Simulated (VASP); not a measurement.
# TmSb (Fm-3m) in VASP: single point with PBEsol

Aim: the single point of TmSb with PBEsol.

Everything below comes from runs of VASP 6.6.1. Logs are shortened: lines on timing, memory, paths and dates and some standing lists are left out, and cuts for length are marked.

### 1 The cell of the first run

Symmetry: Fm-3m, No. 225, cubic system. Conventional cell: a = 6.111 Å, b = 6.111 Å, c = 6.111 Å, α = 90.00°, β = 90.00°, γ = 90.00°. Tm (site symmetry m-3m) has 6 Sb at 3.06 Å within 4.0 Å. Sb (site symmetry m-3m) has 6 Tm at 3.06 Å within 4.0 Å.

### 2 Single point, PBEsol

Contents of POSCAR:

```
TmSb
1.0
    0.0000000000      3.0553057236      3.0553057236
    3.0553057236      0.0000000000      3.0553057236
    3.0553057236      3.0553057236      0.0000000000
Tm Sb
1 1
Direct
    0.5000000000      0.5000000000      0.5000000000
    0.0000000000      0.0000000000      0.0000000000
```

Contents of INCAR.step1:

```
ALGO = Normal
EDIFF = 1E-6
ENCUT = 520
GGA = PS
ISIF = 2
ISMEAR = 0
LASPH = T
LCHARG = T
LMAXMIX = 6
LREAL = F
LWAVE = F
NBANDS = 21
NELM = 100
PREC = Accurate
SIGMA = 0.1
```

Contents of KPOINTS.step1:

```
k-points
0
Gamma
  12 12 12
```

Contents of INCAR.step2:

```
ALGO = Normal
EDIFF = 1E-6
ENCUT = 520
GGA = PS
ICHARG = 11
ISIF = 2
ISMEAR = -5
LASPH = T
LCHARG = F
LMAXMIX = 6
LORBIT = 11
LREAL = F
LWAVE = F
NEDOS = 1001
NELM = 100
PREC = Accurate
SIGMA = 0.1
```

Contents of KPOINTS.step2:

```
k-points
0
Gamma
  18 18 18
```

Potentials or basis: VASP PAW PBE potentials, release 64 (Tm, Sb).

Command:

```
$ cat potpaw_PBE.64/Tm/POTCAR potpaw_PBE.64/Sb/POTCAR > POTCAR
$ cp INCAR.step1 INCAR
$ cp KPOINTS.step1 KPOINTS
$ mpirun -np 1 vasp_std > vasp.out
$ cp INCAR.step2 INCAR
$ cp KPOINTS.step2 KPOINTS
$ mpirun -np 1 vasp_std > vasp.out
```

OUTCAR:

```text
EDIFF = 1E-6
   ENCUT = 520
   GGA = PS
   ICHARG = 11
   ISIF = 2
   ISMEAR = -5
   LASPH = T
   LORBIT = 11
   LREAL = F
   NELM = 100
   PREC = Accurate

 ion  position               nearest neighbor table
   1  0.500  0.500  0.500-   2 3.06   2 3.06   2 3.06   2 3.06   2 3.06   2 3.06
   2  0.000  0.000  0.000-   1 3.06   1 3.06   1 3.06   1 3.06   1 3.06   1 3.06

  LATTYP: Found a face centered cubic cell.
 ALAT       =     6.1106114472

  Lattice vectors:

 A1 = (   0.0000000000,   3.0553057236,   3.0553057236)
 A2 = (   3.0553057236,   0.0000000000,   3.0553057236)
 A3 = (   3.0553057236,   3.0553057236,   0.0000000000)

Analysis of symmetry for initial positions (statically):
=====================================================================
 Subroutine PRICEL returns:
 Original cell was already a primitive cell.

 Routine SETGRP: Setting up the symmetry group for a
 face centered cubic supercell.

 Subroutine GETGRP returns: Found 48 space group operations
 (whereof 48 operations were pure point group operations)
 out of a pool of 48 trial point group operations.

The static configuration has the point symmetry O_h .

Analysis of symmetry for dynamics (positions and initial velocities):
=====================================================================
 Subroutine PRICEL returns:
 Original cell was already a primitive cell.

 Routine SETGRP: Setting up the symmetry group for a
 face centered cubic supercell.

 Subroutine GETGRP returns: Found 48 space group operations
 (whereof 48 operations were pure point group operations)
 out of a pool of 48 trial point group operations.

The dynamic configuration has the point symmetry O_h .

 Subroutine INISYM returns: Found 48 space group operations
 (whereof 48 operations are pure point group operations),
 and found     1 'primitive' translations

----------------------------------------------------------------------------------------

                                     Primitive cell

  volume of cell :      57.0419

  direct lattice vectors                    reciprocal lattice vectors
     0.000000000  3.055305724  3.055305724    -0.163649744  0.163649744  0.163649744
     3.055305724  0.000000000  3.055305724     0.163649744 -0.163649744  0.163649744
     3.055305724  3.055305724  0.000000000     0.163649744  0.163649744 -0.163649744

  length of vectors
     4.320854792  4.320854792  4.320854792     0.283449672  0.283449672  0.283449672

  position of ions in fractional coordinates (direct lattice)
     0.500000000  0.500000000  0.500000000
     0.000000000  0.000000000  0.000000000

  ion indices of the primitive-cell ions
   primitive index   ion index
                 1           1
                 2           2

----------------------------------------------------------------------------------------

 KPOINTS: k-points

Automatic generation of k-mesh.
 Grid dimensions read from file:
 generate k-points for:   18   18   18

 Generating k-lattice:

  Cartesian coordinates                     Fractional coordinates (reciprocal lattice)
    -0.009091652  0.009091652  0.009091652     0.055555556  0.000000000  0.000000000
     0.009091652 -0.009091652  0.009091652     0.000000000  0.055555556  0.000000000
     0.009091652  0.009091652 -0.009091652     0.000000000  0.000000000  0.055555556

  Length of vectors
     0.015747204  0.015747204  0.015747204

  Shift w.r.t. Gamma in fractional coordinates (k-lattice)
     0.000000000  0.000000000  0.000000000

 TETIRR: Found    806 inequivalent tetrahedra from    34992

 Subroutine IBZKPT returns following result:
 ===========================================

 Found    195 irreducible k-points:

 Following reciprocal coordinates:
            Coordinates               Weight
  0.000000  0.000000  0.000000      1.000000
  0.055556  0.000000  0.000000      8.000000
  0.111111  0.000000  0.000000      8.000000
  0.166667  0.000000  0.000000      8.000000
  0.222222  0.000000  0.000000      8.000000
  0.277778  0.000000  0.000000      8.000000
[... 16 lines left out ...]
 -0.277778  0.055556  0.000000     24.000000
 -0.222222  0.055556  0.000000     24.000000
 [... further k-points ...]
   k-points           NKPTS =    195   k-points in BZ     NKDIM =    195   number of bands    NBANDS=     18
   number of dos      NEDOS =   1001   number of ions     NIONS =      2
   total plane-waves  NPLWV =  32768
   dimension x,y,z NGX =    32 NGY =   32 NGZ =   32
   dimension x,y,z NGXF=    64 NGYF=   64 NGZF=   64
   ions per type =               1   1
   NGX,Y,Z   is equivalent  to a cutoff of  12.31, 12.31, 12.31 a.u.
   NGXF,Y,Z  is equivalent  to a cutoff of  24.62, 24.62, 24.62 a.u.
 SYSTEM =  unknown system
   PREC   = accura    normal or accurate (medium, high low for compatibility)
   ISTART =      0    job   : 0-new  1-cont  2-samecut
   ICHARG =     11    charge: 1-file 2-atom 10-const
   ISPIN  =      1    spin polarized calculation?
   LNONCOLLINEAR =      F non collinear calculations
   LSORBIT =      F    spin-orbit coupling
   LASPH  =      T    aspherical Exc in radial PAW
   ENCUT  =  520.0 eV  38.22 Ry    6.18 a.u.   8.03  8.03  8.03*2*pi/ulx,y,z
   NELM   =    100;   NELMIN=  2; NELMDL=  0     # of ELM steps
   EDIFF  = 0.1E-05   stopping-criterion for ELM
   LREAL  =      F    real-space projection
[... 7 lines left out ...]
   TEBEG  =    0.0;   TEEND  =   0.0 temperature during run
   PSTRESS=    0.0 pullay stress
   NELECT =      28.0000    total number of electrons
   NUPDOWN=      -1.0000    fix difference up-down
   EMIN   =  10.00;   EMAX   =-10.00  energy-range for DOS
   EFERMI =   0.00;   METHOD = LEGACY
   ISMEAR =    -5;   SIGMA  =   0.10  broadening in eV -4-tet -1-fermi 0-gaus
   EFERMI_NEDOS =   21; number of points for ismear=-14 and -15
   IALGO  =     38    algorithm
   IMIX   =      4    mixing-type and parameters
     AMIX     =   0.40;   BMIX     =  1.00
     AMIX_MAG =   1.60;   BMIX_MAG =  1.00
  volume/ion in A,a.u.               =      28.52       192.47
  Fermi-wavevector in a.u.,A,eV,Ry     =   1.291406  2.440404 22.690841  1.667730
  Thomas-Fermi vector in A             =   2.423178
   LORBIT       =     11    0 simple, 1 ext, 2 COOP (PROOUT), +10 PAW based schemes
   GGA     = PS    functional components
   LHFCALC =     F    Hartree Fock is set to
   AEXX    =    0.0000 exact exchange contribution
   IVDW    =     0    specifies the selected vdW correction
   LEPSILON=     F    determine dielectric tensor
   LRPA    =     F    only Hartree local field effects (RPA)
 non-spin polarized calculation
 Fermi weights with tetrahedron method with Bloechl corrections
  energy-cutoff  :      520.00
  volume of cell :       57.04
 maximum number of plane-waves:      1572

 number of electron      27.9999994 magnetization

 Free energy of the ion-electron system (eV)
  ---------------------------------------------------
  ext. energy  EPLUGINS =         0.00000000
  ---------------------------------------------------
  free energy    TOTEN  =       -10.47110833 eV

  energy without entropy =      -10.47110833  energy(sigma->0) =      -10.47110833

 E-fermi :   3.9630     XC(G=0): -10.2438

 val. band max:        3.9608637051   @ k =  -0.3889   0.2778   0.0556
 cond. band min:       3.9623392896   @ k =  -0.3889   0.3889   0.1667
 fundamental gap:      0.0014755845
 Fermi energy:         3.9630224349

 k-point     1 :       0.0000    0.0000    0.0000
  band No.  band energies     occupation
      1     -45.4606      2.00000
      2     -18.7432      2.00000
      3     -18.7432      2.00000
      4     -18.7432      2.00000
      5      -5.6101      2.00000
      6       3.5682      2.00000
[... 10 lines left out ...]
     17       6.4926      0.00000
     18       6.5061      0.00000

 k-point     2 :       0.0556    0.0000    0.0000
  band No.  band energies     occupation
      1     -45.4605      2.00000
      2     -18.7466      2.00000
      3     -18.7434      2.00000
      4     -18.7434      2.00000
      5      -5.5742      2.00000
      6       3.5374      2.00000
[... 10 lines left out ...]
     17       6.5925      0.00000
     18       6.6810      0.00000

 k-point     3 :       0.1111    0.0000    0.0000
  band No.  band energies     occupation
      1     -45.4603      2.00000
      2     -18.7562      2.00000
      3     -18.7438      2.00000
      4     -18.7438      2.00000
      5      -5.4682      2.00000
      6       3.4077      2.00000
[... 10 lines left out ...]
     17       6.7604      0.00000
     18       6.8338      0.00000

 k-point     4 :       0.1667    0.0000    0.0000
  band No.  band energies     occupation
      1     -45.4600      2.00000
      2     -18.7707      2.00000
      3     -18.7444      2.00000
      4     -18.7444      2.00000
      5      -5.2970      2.00000
      6       3.0480      2.00000
[... 375 lines left out ...]
      4     -18.7454      2.00000
      5      -4.4086      2.00000
      6       0.9612      2.00000
[... 10 lines left out ...]
     17       7.9532      0.00000
     18       8.3965      0.00000

 k-point    23 :      -0.2778    0.0556    0.0000
  band No.  band energies     occupation
      1     -45.4590      2.00000
      2     -18.8129      2.00000
      3     -18.7505      2.00000
      4     -18.7443      2.00000
      5      -4.6885      2.00000
      6       1.5390      2.00000
[... 10 lines left out ...]
     17       7.5607      0.00000
     18       8.0310      0.00000

 k-point    24 :      -0.2222    0.0556    0.0000
  band No.  band energies     occupation
      1     -45.4594      2.00000
      2     -18.7948      2.00000
      3     -18.7497      2.00000
      4     -18.7434      2.00000
      5      -4.9611      2.00000
      6       2.1818      2.00000
[... 10 lines left out ...]
     17       7.2117      0.00000
     18       7.6459      0.00000

 [... further k-points ...]

------------------------ aborting loop because EDIFF is reached ----------------------------------------

  FORCE on cell =-STRESS in cart. coord.  units (eV):
  Direction    XX          YY          ZZ          XY          YZ          ZX
  --------------------------------------------------------------------------------------
  -------------------------------------------------------------------------------------
  Total       -8.4361589     -8.4361589     -8.4361589      0.0000000      0.0000000     -0.0000000
  in kB     -236.9525107   -236.9525107   -236.9525107      0.0000000      0.0000000     -0.0000000
  external PRESSURE =    -236.9525107 kB  Pullay stress =       0.0000000 kB

 VOLUME and BASIS-vectors are now :
 -----------------------------------------------------------------------------
  energy-cutoff  :      520.00
  volume of cell :       57.04
      direct lattice vectors                 reciprocal lattice vectors
     0.000000000  3.055305724  3.055305724    -0.163649744  0.163649744  0.163649744
     3.055305724  0.000000000  3.055305724     0.163649744 -0.163649744  0.163649744
     3.055305724  3.055305724  0.000000000     0.163649744  0.163649744 -0.163649744

 POSITION                                       TOTAL-FORCE (eV/Angst)
 -----------------------------------------------------------------------------------
      3.05531      3.05531      3.05531         0.000000      0.000000      0.000000
      0.00000      0.00000      0.00000        -0.000000     -0.000000     -0.000000
 -----------------------------------------------------------------------------------
    total drift:                               -0.000000     -0.000000      0.000000

  FREE ENERGIE OF THE ION-ELECTRON SYSTEM (eV)
  ---------------------------------------------------
  free  energy   TOTEN  =       -10.4711083251 eV

  energy  without entropy=      -10.4711083251  energy(sigma->0) =      -10.47110833

 total charge

# of ion       s       p       d       f       tot
--------------------------------------------------
    1        2.120   5.972   0.437  12.546  21.075
    2        1.135   1.393   0.013   0.000   2.542
--------------------------------------------------
tot          3.256   7.365   0.450  12.546  23.617
```

It took 4.3 min on 1 thread of Intel Xeon 6975P-C (Granite Rapids), shared host; peak memory 0.38 GiB.

What came out:

```yaml
Valence_electrons_inside_the_program's_atomic_spheres: Tm 21.07; Sb 2.54
```

Levels at points of the mesh, in eV from the Fermi level:
| k point | band 10 | band 11 | band 12 | band 13 | band 14 | band 15 | band 16 | band 17 | band 18 |
| --- | --- | --- | --- | --- | --- | --- | --- | --- | --- |
| (0.00, 0.00, 0.00) | -0.09 | -0.09 | -0.09 | 1.76 | 1.76 | 1.76 | 2.53 | 2.53 | 2.54 |
| (0.50, 0.00, 0.00) | -0.15 | -0.15 | -0.12 | -0.12 | -0.08 | -0.07 | 4.27 | 4.81 | 4.92 |
| (0.50, 0.50, 0.00) | -0.13 | -0.13 | -0.13 | -0.06 | 0.44 | 0.44 | 0.63 | 3.23 | 4.52 |

Caveat: the PAW data sets were made with another functional, which shifts forces and pressure a little; spin-orbit coupling is left out, which moves the levels of the heavy elements; semilocal functionals describe open f shells poorly, which spoils levels, moments and volumes. Spin polarisation is off, so any magnetic state and its effect on volume and gap are missing.
